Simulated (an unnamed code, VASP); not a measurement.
# SiS2: VASP beside the unnamed code

Aim: how closely do two programs agree when they are given the same cell, functional and k mesh? The cell is taken from a series of runs on this material, whose earlier steps may have relaxed, scaled, displaced or heated it; both programs get it as it stands.

Program: the unnamed code. Level of theory: plane waves, with VASP 6.6.1 beside it; PBEsol. Results are calculated unless marked as measured.

### Step 1. Starting point

Symmetry: Ibam, No. 72, orthorhombic system. Conventional cell: a = 5.564 Å, b = 9.545 Å, c = 5.552 Å, α = 90.00°, β = 90.00°, γ = 90.00°. Nearest to S lie 2 Si at 2.14 Å. Nearest to Si lie 4 S at 2.14 Å. Farther neighbours and most contacts between anions are not listed.

Coordinates:

```cif
data_structure
_symmetry_space_group_name_H-M 'Ibam'
_symmetry_Int_Tables_number 72
_cell_length_a 5.5640
_cell_length_b 9.5450
_cell_length_c 5.5520
_cell_angle_alpha 90.000
_cell_angle_beta 90.000
_cell_angle_gamma 90.000
_cell_volume 294.86
loop_
_atom_site_label
_atom_site_type_symbol
_atom_site_symmetry_multiplicity
_atom_site_Wyckoff_symbol
_atom_site_fract_x
_atom_site_fract_y
_atom_site_fract_z
_atom_site_occupancy
S1 S 8 j 0.20991 0.88113 0.50000 1
Si1 Si 4 a 0.00000 0.00000 0.25000 1
```

### Step 2. The unnamed code: single point, PBEsol

The unnamed code runs on its PAW soft_1 files.

With cell and atoms fixed, the geometry can't cause a difference; cores, projectors, grids and the points listed under the comparison can.

Contents of input.yaml:

```yaml
crystal:
  lattice:
    - [-2.782, 4.7725, 2.776]
    - [2.782, -4.7725, 2.776]
    - [2.782, 4.7725, -2.776]
  atoms:
    - { symbol: S, position: [0.3811299416, 0.7099113227, 0.0910412643] }
    - { symbol: S, position: [0.6188700584, 0.2900886773, 0.9089587357] }
    - { symbol: S, position: [0.8811299416, 0.7900886773, 0.6712186189] }
    - { symbol: S, position: [0.1188700584, 0.2099113227, 0.3287813811] }
    - { symbol: Si, position: [0.25, 0.25, 0.0] }
    - { symbol: Si, position: [0.75, 0.75, 0.0] }
kpoints:
  mp_grid: { grid: [6, 6, 6] }
scf:
  occupations: { method: fixed }
hamiltonian:
  xc: pbesol
  pseudopotentials:
    kind: paw
    frozen_core: stored
    paw: { folder: soft_1 }
    xc_functional: pbe
output:
  forces: false
  stress: false
  efg: { quadrupole_moments_barn: { S: -0.0694 } }
```

Run with:

```bash
$ dft run input.yaml --threads 4 --pin off --max-ram 8192MiB --backend cpu --events-out ev --progress --plain --runs-dir out
```

Numbers of over 12 decimals in the logs are rounded to 6 here.

Log:

```text
Engine: dft, aarch64-unknown-linux-gnu
Pseudopotentials: kind: paw
Pseudopotential: S, paw, valence charge 6, recommended cutoff 420 eV (normal), soft_1/S.paw
Pseudopotential: Si, paw, valence charge 4, recommended cutoff 420 eV (normal), soft_1/Si.paw
Functional definition: PBEsol
  exchange = pbesol_x
  correlation = pbesol_c
Crystal: 6 atoms, lattice volume = 147.429 Å³
Basis set: ecut = 420 eV, 2919 PW (Γ)
Bands: 22, of which v1, the nominal top of the filled ones, is band 16 counted from 1 (15 counted from 0)
Symmetry: 8 space group operations
Space group: Ibam (ITA 72), of the structure as read, at distance tolerance 5.3e-5 Å
k-points: 46 of 216
Non-local potential: S, projectors of the file, l = 0: 2, l = 1: 2, l = 2: 1
Non-local potential: Si, projectors of the file, l = 0: 2, l = 1: 2, l = 2: 1
PAW form: soft (Blöchl's): semilocal exchange-correlation on the pseudo side does not see the compensation charge
PAW frozen core: S, as the file was generated: the input asks for it (`frozen_core: stored`)
PAW frozen core: Si, as the file was generated: the input asks for it (`frozen_core: stored`)
PAW one-centre angular grid: S, 110 points (default); XC on 64 Gauss nodes
PAW one-centre angular grid: Si, 110 points (default); XC on 64 Gauss nodes
Initial density: superposition of atomic densities (chi_scale 0.1, normalization cell, long waves kept (reshape's long-wave potential 0.02 eV rms))
Initial wavefunctions: pseudopotential atomic-orbital guess
Functional: x = pbesol(κ = 0.804, μ = 0.123457), c = pbesol(β = 0.046)
SCF iter   1: F=—  HF=-4787.550110 eV  |F-HF|=—  |Δ(HF+E_count)|=         —  Δρ=4.16e-2  dr2=3.14e0  ethr=3.10e-3  ⟨swp⟩=6.2  Hψ=5592  notcnv=0  defer=162
preconditioner: auto → Resta (q_TF=auto, 2.115 Å⁻¹)  ε∞=3.8  [insulator: Δε(μ)=3.066 eV  Ē_g=10.381 eV  n_scr=22 (ndim 8)  ℏωp=17.3 eV  f_vac=0.000  ε∞_Penn≈3.8]
SCF iter   2: F=—  HF=-4786.686840 eV  |F-HF|=—  |Δ(HF+E_count)|=   8.63e-1  Δρ=2.04e-2  dr2=6.26e-1  ethr=3.10e-3  ⟨swp⟩=3.9  Hψ=2301  notcnv=0  defer=174
SCF iter   3: F=—  HF=-4786.517316 eV  |F-HF|=—  |Δ(HF+E_count)|=   1.70e-1  Δρ=3.48e-3  dr2=1.40e-2  ethr=1.96e-3  ⟨swp⟩=2.6  Hψ=1621  notcnv=0  defer=131
automatic band count: iteration 3 solves 21 bands in place of 22: the levels show a gap, and the empty bands left out lie too high to hold charge; the band table lists the bands solved (type scf.n_extra_bands for more)
SCF iter   4: F=—  HF=-4786.523069 eV  |F-HF|=—  |Δ(HF+E_count)|=   5.75e-3  Δρ=6.34e-4  dr2=9.77e-4  ethr=4.37e-5  ⟨swp⟩=2.6  Hψ=1700  notcnv=0  defer=138
SCF iter   5: F=—  HF=-4786.523673 eV  |F-HF|=—  |Δ(HF+E_count)|=   6.04e-4  Δρ=2.28e-4  dr2=1.05e-4  ethr=3.05e-6  ⟨swp⟩=2.1  Hψ=1603  notcnv=0  defer=138
SCF iter   6: F=—  HF=-4786.523832 eV  |F-HF|=—  |Δ(HF+E_count)|=   1.59e-4  Δρ=3.96e-5  dr2=2.23e-6  ethr=3.28e-7  ⟨swp⟩=2.0  Hψ=1647  notcnv=0  defer=138
SCF iter   7: F=—  HF=-4786.523886 eV  |F-HF|=—  |Δ(HF+E_count)|=   5.34e-5  Δρ=8.49e-6  dr2=1.30e-7  ethr=6.97e-9  ⟨swp⟩=2.2  Hψ=1675  notcnv=0  defer=123
SCF iter   8: F=-4786.523886 eV  HF=-4786.523886 eV  |F-HF|=9.70e-9  |Δ(HF+E_count)|=   2.97e-7  Δρ=1.42e-6  dr2=4.32e-9  ethr=3.13e-10  ⟨swp⟩=3.0  Hψ=2109  notcnv=0
SCF 1 converged in 8 iterations: F = -4786.523886 eV  dr2 = 4.32e-9
  greatest PAW one-centre occupation: 0.862 electrons in one spin orbital (limit 2), on the S atom at site 3 (counted from 0), in its partial waves of l = 0
SCF converged after 8 iterations
Free energy (F): -4786.523886 eV
Harris-Foulkes:  -4786.523886 eV  (|F-HF|=9.70e-9)
Internal energy: -4786.523886 eV  (E = F + TS)
E sigma→0 (E₀):  -4786.523886 eV
Fermi energy:    2.905137 eV
--- Per-component energies (eV) ---
  E_band       = -83.288639
  E_kinetic    = 507.596795
  E_local      = -847.666245  (includes V_loc(G=0)·N_el)
  E_nonlocal   = 181.363627
  E_hartree    = 271.762992
  E_xc         = -463.925357
  E_vxc        = -425.868828  (∫ρ·V_xc dr)
  E_paw        = -3364.662874  (= ΣΔE_a)
  E_vpaw       = -42.239410  (= ΣTr[D̂ρ^β])
  E_aug_tail   = 0.000068  (compensation charges beyond the density's cutoff)
  E_ewald      = -1070.992891
  E_smearing   = -0.000000  (= −TS)
  E_closure    = -0.000000  (closes the sum)
  Σ components = -4786.523886   (vs F -4786.523886, Δ=0.00e0)
--- PAW observables at the nuclei: V_zz in 10²¹ V/m², potentials from the cell's mean, atoms counted from 1 ---
  atom   1  S  V_zz =   -12.408323   η = 0.6561   by run symmetry: allowed   C_q = +20.8222 MHz
            electrostatic potential = -1629.479253 V   contact ρ = none
  atom   2  S  V_zz =   -12.408323   η = 0.6561   by run symmetry: allowed   C_q = +20.8222 MHz
            electrostatic potential = -1629.479253 V   contact ρ = none
  atom   3  S  V_zz =   -12.408323   η = 0.6561   by run symmetry: allowed   C_q = +20.8222 MHz
            electrostatic potential = -1629.479253 V   contact ρ = none
  atom   4  S  V_zz =   -12.408323   η = 0.6561   by run symmetry: allowed   C_q = +20.8222 MHz
            electrostatic potential = -1629.479253 V   contact ρ = none
  atom   5  Si V_zz =    -0.416851   η = 0.4587   by run symmetry: allowed
            electrostatic potential = -1353.536072 V   contact ρ = none
  atom   6  Si V_zz =    -0.416851   η = 0.4587   by run symmetry: allowed
            electrostatic potential = -1353.536072 V   contact ρ = none
```

Wall time 2.1 s (4 threads of Arm Neoverse V1, shared host); peak memory 0.46 GiB.

### Step 3. VASP: single point, PBEsol

The same cell, functional and mesh now go to VASP, with its own data sets.

Lines of VASP's logs that name or quote its potential files are left out.

Contents of INCAR:

```
SYSTEM = SiS2
PREC = Accurate
ENCUT = 400
EDIFF = 1E-06
NELM = 120
ISMEAR = 0
SIGMA = 0.01
LREAL = .FALSE.
ALGO = Normal
GGA = PS
NBANDS = 22
LORBIT = 11
LWAVE = .FALSE.
LCHARG = .FALSE.
ISIF = 2
LASPH = .TRUE.
GGA_COMPAT = .FALSE.
EFERMI = MIDGAP
KPAR = 2
```

Contents of POSCAR:

```
SiS2
1.0
   -2.7820000000      4.7725000000      2.7760000000
    2.7820000000     -4.7725000000      2.7760000000
    2.7820000000      4.7725000000     -2.7760000000
S Si
4 2
Direct
    0.3811299416      0.7099113227      0.0910412643
    0.6188700584      0.2900886773      0.9089587357
    0.8811299416      0.7900886773      0.6712186189
    0.1188700584      0.2099113227      0.3287813811
    0.2500000000      0.2500000000      0.0000000000
    0.7500000000      0.7500000000      0.0000000000
```

Contents of KPOINTS:

```
Automatic mesh
0
Gamma
6 6 6
0 0 0
```

PAW data sets: S and Si (PBE family, release 64).

Run with:

```bash
$ mpirun -np 2 vasp_std
```

Log:

```text
[banner, memory and clock lines left out]
running    2 mpi-ranks, on    1 nodes
 distrk:  each k-point on    1 cores,    2 groups
 distr:  one band on    1 cores,    1 groups

 POSCAR found type information on POSCAR S Si
 POSCAR found :  2 types and       6 ions
|                                                                             |
|               ----> ADVICE to this user running VASP <----                  |
|                                                                             |
|     You enforced a specific xc type in the INCAR file but a different       |
|     [... a line on the potential file left out ...]
|     I HOPE YOU KNOW WHAT YOU ARE DOING!                                     |
|                                                                             |

 LDA part: xc-table for (Slater+PW92), standard interpolation
 POSCAR, INCAR and KPOINTS ok, starting setup
 FFT: planning ... GRIDC
 FFT: planning ... GRID_SOFT
 FFT: planning ... GRID
 WAVECAR not read
 entering main loop
       N       E                     dE             d eps       ncg     rms          rms(c)
DAV:   1     0.136612446132E+03    0.13661E+03   -0.11262E+04  2024   0.985E+02
DAV:   2    -0.226764730899E+02   -0.15929E+03   -0.15155E+03  2848   0.187E+02
DAV:   3    -0.337662099269E+02   -0.11090E+02   -0.11006E+02  2576   0.554E+01
DAV:   4    -0.339941259893E+02   -0.22792E+00   -0.22742E+00  2586   0.953E+00
DAV:   5    -0.340013791065E+02   -0.72531E-02   -0.72500E-02  2594   0.162E+00    0.178E+01
DAV:   6    -0.331513548403E+02    0.85002E+00   -0.12860E+00  2486   0.523E+00    0.101E+01
DAV:   7    -0.330130564423E+02    0.13830E+00   -0.10123E+00  2498   0.463E+00    0.272E+00
DAV:   8    -0.330078401045E+02    0.52163E-02   -0.11129E-01  2534   0.178E+00    0.878E-01
DAV:   9    -0.330075956671E+02    0.24444E-03   -0.38052E-03  2566   0.352E-01    0.462E-01
DAV:  10    -0.330075843834E+02    0.11284E-04   -0.20423E-03  2636   0.235E-01    0.118E-01
DAV:  11    -0.330075611143E+02    0.23269E-04   -0.17103E-04  2552   0.803E-02    0.674E-02
DAV:  12    -0.330075657006E+02   -0.45863E-05   -0.16975E-05  2558   0.218E-02    0.177E-02
DAV:  13    -0.330075773459E+02   -0.11645E-04   -0.12437E-05  2552   0.203E-02    0.330E-02
DAV:  14    -0.330075767977E+02    0.54826E-06   -0.15712E-06  1852   0.759E-03
   1 F= -.33007577E+02 E0= -.33007577E+02  d E =0.000000E+00
```

From OUTCAR (step 3):

```text
ion  position               nearest neighbor table
   1  0.381  0.710  0.091-   5 2.14   6 2.14
   2  0.619  0.290  0.909-   5 2.14   6 2.14
   3  0.881  0.790  0.671-   5 2.14   6 2.14
   4  0.119  0.210  0.329-   5 2.14   6 2.14
   5  0.250  0.250  0.000-   1 2.14   2 2.14   3 2.14   4 2.14   6 2.78   6 2.78
   6  0.750  0.750  0.000-   1 2.14   2 2.14   3 2.14   4 2.14   5 2.78   5 2.78

  LATTYP: Found a body centered orthorhombic cell.
 ALAT       =     5.5520000000
 B/A-ratio  =     1.0021613833
 C/A-ratio  =     1.7192002882

 Subroutine GETGRP returns: Found  8 space group operations
 (whereof  4 operations were pure point group operations)

The static configuration has the point symmetry C_2h.
 The point group associated with its full space group is D_2h.

 Found     46 irreducible k-points:

   k-points           NKPTS =     46   k-points in BZ     NKDIM =     46   number of bands    NBANDS=     22

   dimension x,y,z NGX =    40 NGY =   40 NGZ =   40
   dimension x,y,z NGXF=    80 NGYF=   80 NGZF=   80

   ENCUT  =  400.0 eV  29.40 Ry    5.42 a.u.  10.08 10.08 10.08*2*pi/ulx,y,z

   NELECT =      32.0000    total number of electrons

 k-points in reciprocal lattice and weights: Automatic mesh
   0.00000000  0.00000000  0.00000000       0.005
   0.16666667  0.00000000  0.00000000       0.019
   0.33333333 -0.00000000  0.00000000       0.019
   0.50000000 -0.00000000  0.00000000       0.009
  -0.00000000  0.16666667  0.00000000       0.019
   0.16666667  0.16666667  0.00000000       0.037
   0.33333333  0.16666667  0.00000000       0.037
   0.50000000  0.16666667  0.00000000       0.037
  -0.33333333  0.16666667 -0.00000000       0.037
[...]
-0.33333333 -0.33333333  0.33333333       0.009
   0.50000000  0.50000000  0.50000000       0.005

 average (electrostatic) potential at core
       1 -88.4940       2 -88.4940       3 -88.4940       4 -88.4940       5 -87.1039
       6 -87.1039

 E-fermi :   3.4849

 k-point     1 :       0.0000    0.0000    0.0000
  band No.  band energies     occupation
    ...
     12       0.1490      2.00000
     13       0.5214      2.00000
     14       1.3651      2.00000
     15       1.4463      2.00000
     16       1.5646      2.00000
     17       5.5259      0.00000
     18       5.9771      0.00000
     19       6.0220      0.00000
     20       7.6098      0.00000
     21       8.1851      0.00000
    ...

 k-point     2 :       0.1667    0.0000    0.0000
  band No.  band energies     occupation
    ...
     12       0.0225      2.00000
     13       0.2557      2.00000
     14       1.2821      2.00000
     15       1.3650      2.00000
     16       1.4478      2.00000
     17       5.7714      0.00000
     18       5.8520      0.00000
     19       6.4630      0.00000
     20       7.3305      0.00000
     21       7.9532      0.00000
    ...

 k-point     3 :       0.3333   -0.0000    0.0000
  band No.  band energies     occupation
    ...
     12       0.1183      2.00000
     13       0.6473      2.00000
     14       1.0439      2.00000
     15       1.2579      2.00000
     16       1.4192      2.00000
     17       5.3888      0.00000
     18       6.2699      0.00000
     19       6.4717      0.00000
     20       7.0699      0.00000
     21       7.6368      0.00000
    ...

  Total        0.2980840      0.2132487     -0.3899946      0.0000000      0.0000000      0.0000000
  in kB        3.2394159      2.3174721     -4.2382505      0.0000000      0.0000000      0.0000000
  external PRESSURE =       0.4395458 kB  Pullay stress =       0.0000000 kB

  energy-cutoff  :      400.00
  volume of cell :      147.43
      direct lattice vectors                 reciprocal lattice vectors
    -2.782000000  4.772500000  2.776000000     0.000000000  0.104766894  0.180115274
     2.782000000 -4.772500000  2.776000000     0.179726815  0.000000000  0.180115274
     2.782000000  4.772500000 -2.776000000     0.179726815  0.104766894  0.000000000

 POSITION                                       TOTAL-FORCE (eV/Angst)
 -----------------------------------------------------------------------------------
      1.16795     -1.13461      2.77600        -0.014448      0.009878     -0.000000
      1.61405      5.90711      0.00000         0.014448     -0.009878      0.000000
      1.61405      3.63789      2.77600         0.014448      0.009878      0.000000
      1.16795      1.13461      0.00000        -0.014448     -0.009878     -0.000000
      0.00000      0.00000      1.38800         0.000000     -0.000000      0.000000
      0.00000      0.00000      4.16400         0.000000     -0.000000      0.000000
 -----------------------------------------------------------------------------------
    total drift:                                0.000000     -0.000000      0.000000

  FREE ENERGIE OF THE ION-ELECTRON SYSTEM (eV)
  ---------------------------------------------------
  free  energy   TOTEN  =       -33.0075767977 eV

  energy  without entropy=      -33.0075767977  energy(sigma->0) =      -33.00757680

 total charge
# of ion       s       p       d       tot
------------------------------------------
    1        1.348   2.390   0.000   3.737
    2        1.348   2.390   0.000   3.737
    3        1.348   2.390   0.000   3.737
    4        1.348   2.390   0.000   3.737
    5        0.705   0.865   0.000   1.570
    6        0.705   0.865   0.000   1.570
--------------------------------------------------
tot          6.800  11.289   0.000  18.088

[... 3 further parts left out ...]
```

The run ends at a pressure of 0.04 GPa, with forces up to 0.018 eV/Å.

### Step 4. Side by side

Known differences besides the potentials themselves: fixed occupations in the unnamed code, narrow Gaussian smearing in VASP; the cutoff is 420 eV in the unnamed code and 400 eV in VASP. Total energies have different zeros and are not compared.

The two programs side by side:

| quantity | unnamed code | VASP | difference |
| --- | --- | --- | --- |
| gap on the k mesh (eV) | 2.703 | 2.721 | -0.019 |

A gap on the mesh is an upper bound, since the band edges may lie between its points.

### Step 5. Outcome

- difference in gap on the k mesh (single point, PBEsol): -0.019 eV

The difference in gap on the k mesh is -0.019 eV (single point, PBEsol), within the 0.08 eV picked in this series as the mark of a large difference. How closely two codes agree says nothing of how well the functional describes the real material.

[Lines on the potential files, build, host, timing and source positions are cut from VASP's logs without a mark.]

[Logs are printed without paths, hosts, clocks, repeated set-up lines and the standing remarks that a program may print on its own settings, such as how far it seeks lower states.]

[Hosts, paths, dates, database ids (printed as entryN), source tags and the programs' standing remarks are cut or masked in the printed files.]

[VASP runs that did not converge can be left out without a line of their own.]
